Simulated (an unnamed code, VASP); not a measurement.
# SiC (Moissanite 3C) in two plane-wave programs

Aim: how closely do two programs agree when they are given the same cell, functional and k mesh? The cell is taken from a series of runs on this material, whose earlier steps may have relaxed, scaled, displaced or heated it; both programs get it as it stands.

Method: plane waves, with VASP 6.6.1 beside it; PBE, in the unnamed code.

### 1. The starting structure

Symmetry: I-4m2, No. 119, tetragonal system. The conventional cell has a = 2.973 Å, b = 2.973 Å, c = 4.491 Å, α = 90.00°, β = 90.00°, γ = 90.00°. Nearest to C lie 4 Si at 1.86 Å. Nearest to Si lie 4 C at 1.86 Å. Farther neighbours are not listed.

### 2. The unnamed code: zone-centre phonons, PBE, pair 1

The unnamed code runs on its PAW soft_1 files.

Second derivatives magnify differences that forces hide, and they need a tight electronic threshold.

Input file input.yaml:

```yaml
crystal:
  lattice:
    - [0.0, 2.1022621204, 2.2457405111]
    - [2.1022621204, 0.0, 2.2457405111]
    - [2.1022621204, 2.1022621204, 0.0]
  atoms:
    - { symbol: C, position: [0.75, 0.75, 0.75] }
    - { symbol: Si, position: [0.0, 0.0, 0.0] }
kpoints:
  mp_grid: { grid: [12, 12, 12] }
hamiltonian:
  xc: pbe
  pseudopotentials: { kind: paw, paw: { folder: soft_1 } }
scf:
  occupations: { method: fixed }
output:
  eigenvalues: true
phonons:
  method: dfpt
  dielectric: true
  rigid_motions: translations
```

The run is started by

```sh
> dft run input.yaml --threads 4 --pin off --max-ram 10240MiB --backend cpu --events-out ev --progress --plain --runs-dir out
```

Numbers of over 12 decimals in the logs are rounded to 6 here.

What it wrote:

```text
Engine: dft, aarch64-unknown-linux-gnu
Pseudopotentials: kind: paw
Pseudopotential: C, paw, valence charge 4, recommended cutoff 420 eV (normal), soft_1/C.paw
Pseudopotential: Si, paw, valence charge 4, recommended cutoff 420 eV (normal), soft_1/Si.paw
Functional definition: PBE
  parameter kappa = 0.804
  parameter beta = 0.066725
  exchange = pbe_x(kappa = kappa, mu = beta*pi^2/3)
  correlation = pbe_c(beta = beta)
Crystal: 2 atoms, lattice volume = 19.850 Å³
Basis set: ecut = 420 eV, 371 PW (Γ), exchange–correlation on 48×48×48 points (8 copies of the dense FFT grid, shifted against one another)
Bands: 8, of which v1, the nominal top of the filled ones, is band 4 counted from 1 (3 counted from 0)
Symmetry: 8 space group operations
k-points: 868 of 1728 (irreducible under 1 space group operation, time reversal used)
Non-local potential: C, projectors of the file, l = 0: 2, l = 1: 2, l = 2: 1
Non-local potential: Si, projectors of the file, l = 0: 2, l = 1: 2, l = 2: 1
PAW form: soft (Blöchl's): semilocal exchange-correlation on the pseudo side does not see the compensation charge
PAW one-centre angular grid: C, 110 points (default); XC on 64 Gauss nodes
PAW one-centre angular grid: Si, 110 points (default); XC on 64 Gauss nodes
Initial density: superposition of atomic densities (chi_scale 0.1, normalization cell, long waves kept (reshape's long-wave potential 0.00 eV rms))
Initial wavefunctions: pseudopotential atomic-orbital guess
Functional: x = pbe(κ = 0.804, μ = 0.219515), c = pbe(β = 0.066725)
SCF iter   1: F=—  HF=-888.676255 eV  |F-HF|=—  |Δ(HF+E_count)|=         —  Δρ=1.46e-1  dr2=5.10e0  ethr=3.10e-3  ⟨swp⟩=4.6  Hψ=48232  notcnv=0  defer=857
preconditioner: auto → none  [insulator: Δε(μ)=2.989 eV  Ē_g=15.133 eV  n_scr=0 (ndim 8)  ℏωp=23.6 eV  f_vac=0.000  ε∞_Penn≈3.4]
SCF iter   2: F=—  HF=-887.137051 eV  |F-HF|=—  |Δ(HF+E_count)|=    1.54e0  Δρ=4.94e-2  dr2=2.88e-1  ethr=3.10e-3  ⟨swp⟩=3.0  Hψ=22321  notcnv=0  defer=1707
SCF iter   3: F=—  HF=-887.068008 eV  |F-HF|=—  |Δ(HF+E_count)|=   6.90e-2  Δρ=2.00e-2  dr2=4.03e-2  ethr=3.10e-3  ⟨swp⟩=2.6  Hψ=12972  notcnv=0  defer=1710
SCF iter   4: F=—  HF=-887.065668 eV  |F-HF|=—  |Δ(HF+E_count)|=   2.34e-3  Δρ=1.56e-3  dr2=2.90e-4  ethr=5.04e-4  ⟨swp⟩=2.0  Hψ=8685  notcnv=0  defer=1731
SCF iter   5: F=—  HF=-887.065796 eV  |F-HF|=—  |Δ(HF+E_count)|=   1.28e-4  Δρ=2.14e-4  dr2=3.02e-6  ethr=3.63e-6  ⟨swp⟩=2.5  Hψ=12072  notcnv=0  defer=1735
SCF iter   6: F=—  HF=-887.065801 eV  |F-HF|=—  |Δ(HF+E_count)|=   5.55e-6  Δρ=4.75e-5  dr2=2.17e-7  ethr=3.77e-8  ⟨swp⟩=2.0  Hψ=10396  notcnv=0  defer=208
SCF iter   7: F=—  HF=-887.065801 eV  |F-HF|=—  |Δ(HF+E_count)|=   2.12e-7  Δρ=4.53e-6  dr2=2.11e-9  ethr=2.71e-9  ⟨swp⟩=2.0  Hψ=9838  notcnv=0  defer=18
SCF iter   8: F=-887.065801 eV  HF=-887.065801 eV  |F-HF|=9.32e-12  |Δ(HF+E_count)|=  3.69e-10  Δρ=3.11e-7  dr2=1.01e-11  ethr=1.25e-12  ⟨swp⟩=8.4  Hψ=47664  notcnv=0
SCF 1 converged in 8 iterations: F = -887.065801 eV  dr2 = 1.01e-11
  greatest PAW one-centre occupation: 0.652 electrons in one spin orbital (limit 2), on the C atom at site 0 (counted from 0), in its partial waves of l = 0
NSCF: frozen V_eff on 10 k-points
DFPT response loops at Γ: preconditioner auto → none (the input reference at scf.mixing.eps_inf says where Resta's filter doesn't serve); β = 0.50; Broyden in place of MSR1
── the response to a field inside a basis, on 12×12×12 k-points: an SCF that follows is theirs, and a resumed run solves both again ──
Bands: 5, of which v1, the nominal top of the filled ones, is band 4 counted from 1 (3 counted from 0)
k-points: 468 of 1728 (irreducible under 2 space group operations, time reversal used)
Initial density: handed on by an earlier stage of this run
Initial wavefunctions: pseudopotential atomic-orbital guess (no wavefunctions were taken with the density)
Eigensolver: Dense (468 Hₖ)
SCF iter   1: F=—  HF=-887.066261 eV  |F-HF|=—  |Δ(HF+E_count)|=         —  Δρ=1.83e-4  dr2=8.76e-7  ethr=1.00e-1
preconditioner: auto → none  [insulator: Δε(μ)=1.112 eV  Ē_g=10.887 eV  n_scr=0 (ndim 8)  ℏωp=23.6 eV  f_vac=0.000  ε∞_Penn≈5.7]
SCF iter   2: F=—  HF=-887.066263 eV  |F-HF|=—  |Δ(HF+E_count)|=   2.01e-6  Δρ=9.29e-5  dr2=2.30e-7  ethr=1.10e-8
SCF iter   3: F=-887.066264 eV  HF=-887.066264 eV  |F-HF|=2.71e-8  |Δ(HF+E_count)|=   7.40e-7  Δρ=1.85e-5  dr2=4.97e-8  ethr=2.87e-9
SCF 1 converged in 3 iterations: F = -887.066264 eV  dr2 = 4.97e-8
DFPT response loops at Γ: mixed as the last ones told, above
SCF converged after 8 iterations
Free energy (F): -887.065801 eV
Harris-Foulkes:  -887.065801 eV  (|F-HF|=9.32e-12)
Internal energy: -887.065801 eV  (E = F + TS)
E sigma→0 (E₀):  -887.065801 eV
Fermi energy:    10.205995 eV
--- Per-component energies (eV) ---
  E_band       = 32.184977
  E_kinetic    = 135.551393
  E_local      = -92.337790  (includes V_loc(G=0)·N_el)
  E_nonlocal   = 45.580093
  E_hartree    = 31.288355
  E_xc         = -106.386657
  E_vxc        = -109.627631  (∫ρ·V_xc dr)
  E_paw        = -611.815727  (= ΣΔE_a)
  E_vpaw       = -9.557840  (= ΣTr[D̂ρ^β])
  E_aug_tail   = 0.000052  (compensation charges beyond the density's cutoff)
  E_ewald      = -288.945519
  E_smearing   = -0.000000  (= −TS)
  E_closure    = 0.000000  (closes the sum)
  Σ components = -887.065801   (vs F -887.065801, Δ=0.00e0)
--- Band table (eV; the first three rows and the last of 868) ---
  k-point 0: bands = ["-5.7187", "9.6944", "10.2009", "10.2009", "16.6730", "17.5896", "17.5896", "17.7244"]
  k-point 1: bands = ["-5.5781", "9.2170", "9.8290", "10.1268", "16.8683", "17.6205", "17.7837", "18.0240"]
  k-point 2: bands = ["-5.1601", "7.6198", "9.4612", "9.9436", "16.6000", "18.0163", "18.2184", "18.8307"]
  k-point 867: bands = ["-1.9820", "1.2524", "8.5244", "9.3956", "15.3216", "17.4317", "17.9549", "20.3535"]
--- Phonons (Γ-DFPT): 4 representative perturbations + reference, on 868 of 1728 k-points (Σ response iterations 12) ---
  k mesh reduced under 1 symmetry operation, with k and −k counted as one. Each operation leaves every solved perturbation unchanged. A smaller set is not considered because the run solves the response to a homogeneous field
  ASR residual: 1.265e-4 → 0.000e0 eV/Å²; symmetrization residual: 8.181e-7 eV/Å²
  ASR residual per site (eV/Å²): 2.89e-5 1.26e-4
  Γ frequencies (cm⁻¹): 0.00 0.00 0.00 814.35 814.35 832.25
  ε∞ (high-frequency dielectric tensor):
        6.820931    -0.000000    -0.000000
       -0.000000     6.820931    -0.000000
       -0.000000    -0.000000     7.109308
  ε⁰ (static dielectric tensor: ions relaxed, cell fixed):
       10.097794    -0.000000    -0.000000
       -0.000000    10.097794     0.000000
       -0.000000     0.000000    10.561011
  ε⁰ − ε∞ (ionic part):
        3.276864    -0.000000    -0.000000
       -0.000000     3.276864     0.000000
       -0.000000     0.000000     3.451704
  softest optical mode at Γ: 814.35 cm⁻¹; the repairs (sum rule, projections) moved no ω² at Γ by more than (1.16 cm⁻¹)²
  Born effective charges Z* (e; rows j = field, columns β = displacement):
    site 0:
        -2.71573    0.00000    0.00000
         0.00000   -2.71573    0.00000
         0.00000    0.00000   -2.84850
    site 1:
         2.71573   -0.00000   -0.00000
        -0.00000    2.71573    0.00000
        -0.00000   -0.00000    2.84850
  Z* charge neutrality: 6.279e-4 e pre-enforcement
  solved inside a basis spanned on kpoints, on 12×12×12 k-points, its susceptibility summed on 16×16×16: ε∞ is read to err by 2.0e-2, Z* by 9.8e-3 e (field_mesh: kpoints solves on kpoints); Z* is corrected for what the basis lacks
  optical modes at Γ without the LO–TO term, one row a degenerate level:
      ω (cm⁻¹)  modes    IR ((D/Å)²/amu)
        814.35      2            40.4494
        832.25      1            22.2506
  optical modes at Γ + LO–TO along q̂ = [1.0000, 0.0000, 0.0000]:
      ω (cm⁻¹)  modes    IR ((D/Å)²/amu)
        814.35      1            20.2247
        832.25      1            22.2506
        990.84      1            20.2247
  optical modes at Γ + LO–TO along q̂ = [0.0000, 1.0000, 0.0000]:
      ω (cm⁻¹)  modes    IR ((D/Å)²/amu)
        814.35      1            20.2247
        832.25      1            22.2506
        990.84      1            20.2247
  optical modes at Γ + LO–TO along q̂ = [0.0000, 0.0000, 1.0000]:
      ω (cm⁻¹)  modes    IR ((D/Å)²/amu)
        814.35      2            40.4494
       1014.36      1            22.2506
```

Elapsed: 33 s, on 4 threads of Arm Neoverse V1, shared host; peak memory 0.92 GiB.

(Part 1 of 3 ends here.)

[Lines on the potential files, build, host, timing and source positions are cut from VASP's logs without a mark.]

[Logs are printed without paths, hosts, clocks, repeated set-up lines and the standing remarks that a program may print on its own settings, such as how far it seeks lower states.]

[Hosts, paths, dates, database ids (printed as entryN), source tags and the programs' standing remarks are cut or masked in the printed files.]

[VASP runs that did not converge can be left out without a line of their own.]
